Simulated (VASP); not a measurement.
# Ca3GeN (Pm-3m) in VASP: a series of runs, part 2 of 2

VASP 6.6.1. The steps go on from the part before.

## 5. Single point, r2SCAN

This run uses another cell than the first one, of 21.53 Å³/atom.

Contents of POSCAR:

```
Ca3GeN
1.0
    4.7573000000      0.0000000000      0.0000000000
    0.0000000000      4.7573000000      0.0000000000
    0.0000000000      0.0000000000      4.7573000000
Ca Ge N
3 1 1
Direct
    0.0000000000      0.5000000000      0.5000000000
    0.5000000000      0.0000000000      0.5000000000
    0.5000000000      0.5000000000      0.0000000000
    0.0000000000      0.0000000000      0.0000000000
    0.5000000000      0.5000000000      0.5000000000
```

Contents of INCAR.step1:

```
  PREC = Accurate
  ENCUT = 520
  ISMEAR = -1
  SIGMA = 0.1
  LREAL = False
  LASPH = True
  NELM = 60
  NBANDS = 32
  GGA = PE
  ALGO = Normal
  EDIFF = 1E-4
  LWAVE = True
  LCHARG = False
```

Contents of INCAR.step2:

```
  PREC = Accurate
  ENCUT = 520
  EDIFF = 1E-6
  ISMEAR = -1
  SIGMA = 0.1
  LREAL = False
  LASPH = True
  NELM = 60
  ALGO = Normal
  ISIF = 2
  LWAVE = False
  LCHARG = False
  METAGGA = R2SCAN
  LMIXTAU = True
  NBANDS = 32
  ISTART = 1
```

Contents of KPOINTS:

```
regular mesh
0
Gamma
  5 5 5
```

Potentials or basis: VASP PAW PBE potentials, release 64 (Ca_sv, Ge_d, N).

Command:

```
cat potpaw_PBE.64/Ca_sv/POTCAR potpaw_PBE.64/Ge_d/POTCAR potpaw_PBE.64/N/POTCAR > POTCAR
cp INCAR.step1 INCAR
mpirun -np 1 vasp_std > vasp.out
cp INCAR.step2 INCAR
mpirun -np 1 vasp_std > vasp.out
```

OUTCAR:

```text
PREC = Accurate
   ENCUT = 520
   EDIFF = 1E-6
   ISMEAR = -1
   LREAL = False
   LASPH = True
   NELM = 60
   ISIF = 2
   METAGGA = R2SCAN
   ISTART = 1

 ion  position               nearest neighbor table
   1  0.000  0.500  0.500-   5 2.38   5 2.38
   2  0.500  0.000  0.500-   5 2.38   5 2.38
   3  0.500  0.500  0.000-   5 2.38   5 2.38
   4  0.000  0.000  0.000-
   5  0.500  0.500  0.500-   1 2.38   2 2.38   3 2.38   3 2.38   2 2.38   1 2.38

  LATTYP: Found a simple cubic cell.
 ALAT       =     4.7573000000

  Lattice vectors:

 A1 = (   4.7573000000,   0.0000000000,   0.0000000000)
 A2 = (   0.0000000000,   4.7573000000,   0.0000000000)
 A3 = (   0.0000000000,   0.0000000000,   4.7573000000)

Analysis of symmetry for initial positions (statically):
=====================================================================
 Subroutine PRICEL returns:
 Original cell was already a primitive cell.

 Routine SETGRP: Setting up the symmetry group for a
 simple cubic supercell.

 Subroutine GETGRP returns: Found 48 space group operations
 (whereof 48 operations were pure point group operations)
 out of a pool of 48 trial point group operations.

The static configuration has the point symmetry O_h .

Analysis of symmetry for dynamics (positions and initial velocities):
=====================================================================
 Subroutine PRICEL returns:
 Original cell was already a primitive cell.

 Routine SETGRP: Setting up the symmetry group for a
 simple cubic supercell.

 Subroutine GETGRP returns: Found 48 space group operations
 (whereof 48 operations were pure point group operations)
 out of a pool of 48 trial point group operations.

The dynamic configuration has the point symmetry O_h .

 Subroutine INISYM returns: Found 48 space group operations
 (whereof 48 operations are pure point group operations),
 and found     1 'primitive' translations

----------------------------------------------------------------------------------------

                                     Primitive cell

  volume of cell :     107.6668

  direct lattice vectors                    reciprocal lattice vectors
     4.757300000  0.000000000  0.000000000     0.210203267  0.000000000  0.000000000
     0.000000000  4.757300000  0.000000000     0.000000000  0.210203267  0.000000000
     0.000000000  0.000000000  4.757300000     0.000000000  0.000000000  0.210203267

  length of vectors
     4.757300000  4.757300000  4.757300000     0.210203267  0.210203267  0.210203267

  position of ions in fractional coordinates (direct lattice)
     0.000000000  0.500000000  0.500000000
     0.500000000  0.000000000  0.500000000
     0.500000000  0.500000000  0.000000000
     0.000000000  0.000000000  0.000000000
     0.500000000  0.500000000  0.500000000

  ion indices of the primitive-cell ions
   primitive index   ion index
                 1           1
                 2           2
                 3           3
                 4           4
                 5           5

----------------------------------------------------------------------------------------

 KPOINTS: regular mesh
[... 22 lines left out ...]

 Following reciprocal coordinates:
            Coordinates               Weight
  0.000000  0.000000  0.000000      1.000000
  0.200000  0.000000  0.000000      6.000000
  0.400000  0.000000  0.000000      6.000000
  0.200000  0.200000  0.000000     12.000000
  0.400000  0.200000  0.000000     24.000000
  0.400000  0.400000  0.000000     12.000000
  0.200000  0.200000  0.200000      8.000000
  0.400000  0.200000  0.200000     24.000000
  0.400000  0.400000  0.200000     24.000000
  0.400000  0.400000  0.400000      8.000000
   k-points           NKPTS =     10   k-points in BZ     NKDIM =     10   number of bands    NBANDS=     32
   number of dos      NEDOS =    301   number of ions     NIONS =      5
   total plane-waves  NPLWV =  46656
   dimension x,y,z NGX =    36 NGY =   36 NGZ =   36
   dimension x,y,z NGXF=    72 NGYF=   72 NGZF=   72
   ions per type =               3   1   1
   NGX,Y,Z   is equivalent  to a cutoff of  12.58, 12.58, 12.58 a.u.
   NGXF,Y,Z  is equivalent  to a cutoff of  25.16, 25.16, 25.16 a.u.
 SYSTEM =  unknown system
   PREC   = accura    normal or accurate (medium, high low for compatibility)
   ISTART =      1    job   : 0-new  1-cont  2-samecut
   ICHARG =      0    charge: 1-file 2-atom 10-const
   ISPIN  =      1    spin polarized calculation?
   LNONCOLLINEAR =      F non collinear calculations
   LSORBIT =      F    spin-orbit coupling
   LASPH  =      T    aspherical Exc in radial PAW
   ENCUT  =  520.0 eV  38.22 Ry    6.18 a.u.   8.85  8.85  8.85*2*pi/ulx,y,z
   NELM   =     60;   NELMIN=  2; NELMDL=  0     # of ELM steps
   EDIFF  = 0.1E-05   stopping-criterion for ELM
   LREAL  =      F    real-space projection
   EDIFFG = 0.1E-04   stopping-criterion for IOM
   NSW    =      0    number of steps for IOM
   IBRION =     -1    ionic relax: 0-MD 1-quasi-New 2-CG
   NFREE  =      0    steps in history (QN), initial steepest desc. (CG)
   ISIF   =      2    stress and relaxation
   ISYM   =      2    0-nonsym 1-usesym 2-fastsym
   POTIM  = 0.5000    time-step for ionic-motion
   TEBEG  =    0.0;   TEEND  =   0.0 temperature during run
   PSTRESS=    0.0 pullay stress
   NELECT =      49.0000    total number of electrons
   NUPDOWN=      -1.0000    fix difference up-down
   EMIN   =  10.00;   EMAX   =-10.00  energy-range for DOS
   EFERMI =   0.00;   METHOD = LEGACY
   ISMEAR =    -1;   SIGMA  =   0.10  broadening in eV -4-tet -1-fermi 0-gaus
   EFERMI_NEDOS =   21; number of points for ismear=-14 and -15
   IALGO  =     38    algorithm
   IMIX   =      4    mixing-type and parameters
     AMIX     =   0.40;   BMIX     =  1.00
     AMIX_MAG =   1.60;   BMIX_MAG =  1.00
  volume/ion in A,a.u.               =      21.53       145.31
  Fermi-wavevector in a.u.,A,eV,Ry     =   1.259253  2.379643 21.575004  1.585718
  Thomas-Fermi vector in A             =   2.392822
   LORBIT       =      0    0 simple, 1 ext, 2 COOP (PROOUT), +10 PAW based schemes
   METAGGA = R2SCAN    functional components
   LHFCALC =     F    Hartree Fock is set to
   AEXX    =    0.0000 exact exchange contribution
   IVDW    =     0    specifies the selected vdW correction
   LEPSILON=     F    determine dielectric tensor
   LRPA    =     F    only Hartree local field effects (RPA)
 non-spin polarized calculation
  energy-cutoff  :      520.00
  volume of cell :      107.67
 maximum number of plane-waves:      2945
 NGX is ok and might be reduce to    36
   NGX = 17   NGY = 17   NGZ = 17

 number of electron      48.9999991 magnetization

 Free energy of the ion-electron system (eV)
  ---------------------------------------------------
  ext. energy  EPLUGINS =         0.00000000
  ---------------------------------------------------
  free energy    TOTEN  =       -48.47416266 eV

  energy without entropy =      -48.37337225  energy(sigma->0) =      -48.42376746

 E-fermi :   3.1493     XC(G=0): -10.2372

 val. band max:        3.0314206773   @ k =   0.4000   0.4000   0.0000
 cond. band min:       3.1531698929   @ k =   0.2000   0.2000   0.0000
 fundamental gap:      0.1217492155
 Fermi energy:         3.1493097695

 k-point     1 :       0.0000    0.0000    0.0000
  band No.  band energies     occupation
      1     -38.2418      2.00000
      2     -38.1412      2.00000
      3     -38.1412      2.00000
      4     -20.5394      2.00000
      5     -20.5394      2.00000
      6     -20.5394      2.00000
[... 339 lines left out ...]
     31       7.9941      0.00000
     32       8.1347      0.00000

------------------------ aborting loop because EDIFF is reached ----------------------------------------

  FORCE on cell =-STRESS in cart. coord.  units (eV):
  Direction    XX          YY          ZZ          XY          YZ          ZX
  --------------------------------------------------------------------------------------
  -------------------------------------------------------------------------------------
  Total        1.2907766      1.2907766      1.2907766      0.0000000     -0.0000000      0.0000000
  in kB       19.2079066     19.2079066     19.2079066      0.0000000     -0.0000000      0.0000000
  external PRESSURE =      19.2079066 kB  Pullay stress =       0.0000000 kB

 VOLUME and BASIS-vectors are now :
 -----------------------------------------------------------------------------
  energy-cutoff  :      520.00
  volume of cell :      107.67
      direct lattice vectors                 reciprocal lattice vectors
     4.757300000  0.000000000  0.000000000     0.210203267  0.000000000  0.000000000
     0.000000000  4.757300000  0.000000000     0.000000000  0.210203267  0.000000000
     0.000000000  0.000000000  4.757300000     0.000000000  0.000000000  0.210203267

 POSITION                                       TOTAL-FORCE (eV/Angst)
 -----------------------------------------------------------------------------------
      0.00000      2.37865      2.37865         0.000000      0.000000      0.000000
      2.37865      0.00000      2.37865         0.000000      0.000000      0.000000
      2.37865      2.37865      0.00000         0.000000      0.000000      0.000000
      0.00000      0.00000      0.00000         0.000000      0.000000      0.000000
      2.37865      2.37865      2.37865         0.000000      0.000000      0.000000
 -----------------------------------------------------------------------------------
    total drift:                                0.000000      0.000000      0.000000

  FREE ENERGIE OF THE ION-ELECTRON SYSTEM (eV)
  ---------------------------------------------------
  free  energy   TOTEN  =       -48.4741626624 eV

  energy  without entropy=      -48.3733722491  energy(sigma->0) =      -48.42376746
```

Wall time 86 s (1 thread of AMD EPYC 9R45 (Zen 5), shared host); peak memory 0.2 GiB.

What came out:

* Free energy: -48.4742 eV
* Pressure: 1.9 GPa
* Band gap on the k mesh: zero (an odd number of electrons rules out a gap without spin polarisation)

Levels at points of the mesh, in eV from the Fermi level:
```csv
k point,band 20,band 21,band 22,band 23,band 24,band 25,band 26,band 27,band 28,band 29
"(0.00, 0.00, 0.00)",-0.68,-0.68,-0.68,1.10,1.10,1.10,1.46,1.46,2.57,2.57
```

Caveat: the PAW data sets were made with another functional, which shifts forces and pressure a little.

## 6. Single point, r2SCAN

This run uses another cell than the first one, of 22.11 Å³/atom.

Edit POSCAR of step 5 so:

```diff
@@ -2,5 +2,5 @@
 1.0
-    4.7573000000      0.0000000000      0.0000000000
-    0.0000000000      4.7573000000      0.0000000000
-    0.0000000000      0.0000000000      4.7573000000
+    4.7992166973      0.0000000000      0.0000000000
+    0.0000000000      4.7992166973      0.0000000000
+    0.0000000000      0.0000000000      4.7992166973
 Ca Ge N
```

Contents of INCAR.step1:

```
SYSTEM = Ca3GeN
ALGO = Normal
EDIFF = 1E-4
ENCUT = 520
GGA = PE
ISMEAR = -1
LASPH = .TRUE.
LCHARG = .FALSE.
LREAL = .FALSE.
LWAVE = .TRUE.
NBANDS = 32
NELM = 60
PREC = Accurate
SIGMA = 0.1
```

Contents of INCAR.step2:

```
SYSTEM = Ca3GeN
ALGO = Normal
EDIFF = 1E-7
ENCUT = 520
ISIF = 2
ISMEAR = -1
ISTART = 1
LASPH = .TRUE.
LCHARG = .FALSE.
LMIXTAU = .TRUE.
LREAL = .FALSE.
LWAVE = .FALSE.
METAGGA = R2SCAN
NBANDS = 32
NELM = 60
PREC = Accurate
SIGMA = 0.1
```

Contents of KPOINTS:

```
k-points
0
G
  5 5 5
  0 0 0
```

Potentials or basis: VASP PAW PBE potentials, release 64 (Ca_sv, Ge_d, N).

Command:

```
cat potpaw_PBE.64/Ca_sv/POTCAR potpaw_PBE.64/Ge_d/POTCAR potpaw_PBE.64/N/POTCAR > POTCAR
cp INCAR.step1 INCAR
mpirun -np 1 vasp_std > vasp.out
cp INCAR.step2 INCAR
mpirun -np 1 vasp_std > vasp.out
```

Run time: 1.7 min. Hardware: 1 thread of AMD EPYC 9R45 (Zen 5), shared host; peak memory 0.2 GiB.

The run converged. Its results:

```yaml
Free_energy: -48.4946 eV
Pressure: 0.2 GPa
Band_gap_on_the_k_mesh: zero (an odd number of electrons rules out a gap without spin polarisation)
```

Levels at points of the mesh, in eV from the Fermi level:
```csv
k point,band 21,band 22,band 23,band 24,band 25,band 26,band 27,band 28
"(0.00, 0.00, 0.00)",-0.72,-0.72,1.06,1.06,1.06,1.45,1.45,2.56
```

Caveat: the PAW data sets were made with another functional, which shifts forces and pressure a little.

## 7. Summary

| cell | gap on the mesh (eV) | pressure (GPa) |
| --- | --- | --- |
| a = 4.627 Å, 5 atoms | none | 8.6 |
| a = 4.671 Å, 5 atoms | none | 6.1 |
| a = 4.715 Å, 5 atoms | none | 3.9 |
| a = 4.757 Å, 5 atoms | none | 1.9 |
| a = 4.799 Å, 5 atoms | none | 0.2 |

Alike in all rows: task single point; level r2SCAN; potentials or basis VASP PAW PBE potentials, release 64 (Ca_sv, Ge_d, N); no spin polarisation; k mesh 5 × 5 × 5; cutoff (eV) 520; smearing fermi-dirac 0.1 eV.

Caveats: the PAW data sets were made with another functional, which shifts forces and pressure a little; the cell stands under pressure (at least some runs).

Total energies depend on the potentials used, so only differences within one code and one set of settings carry meaning.
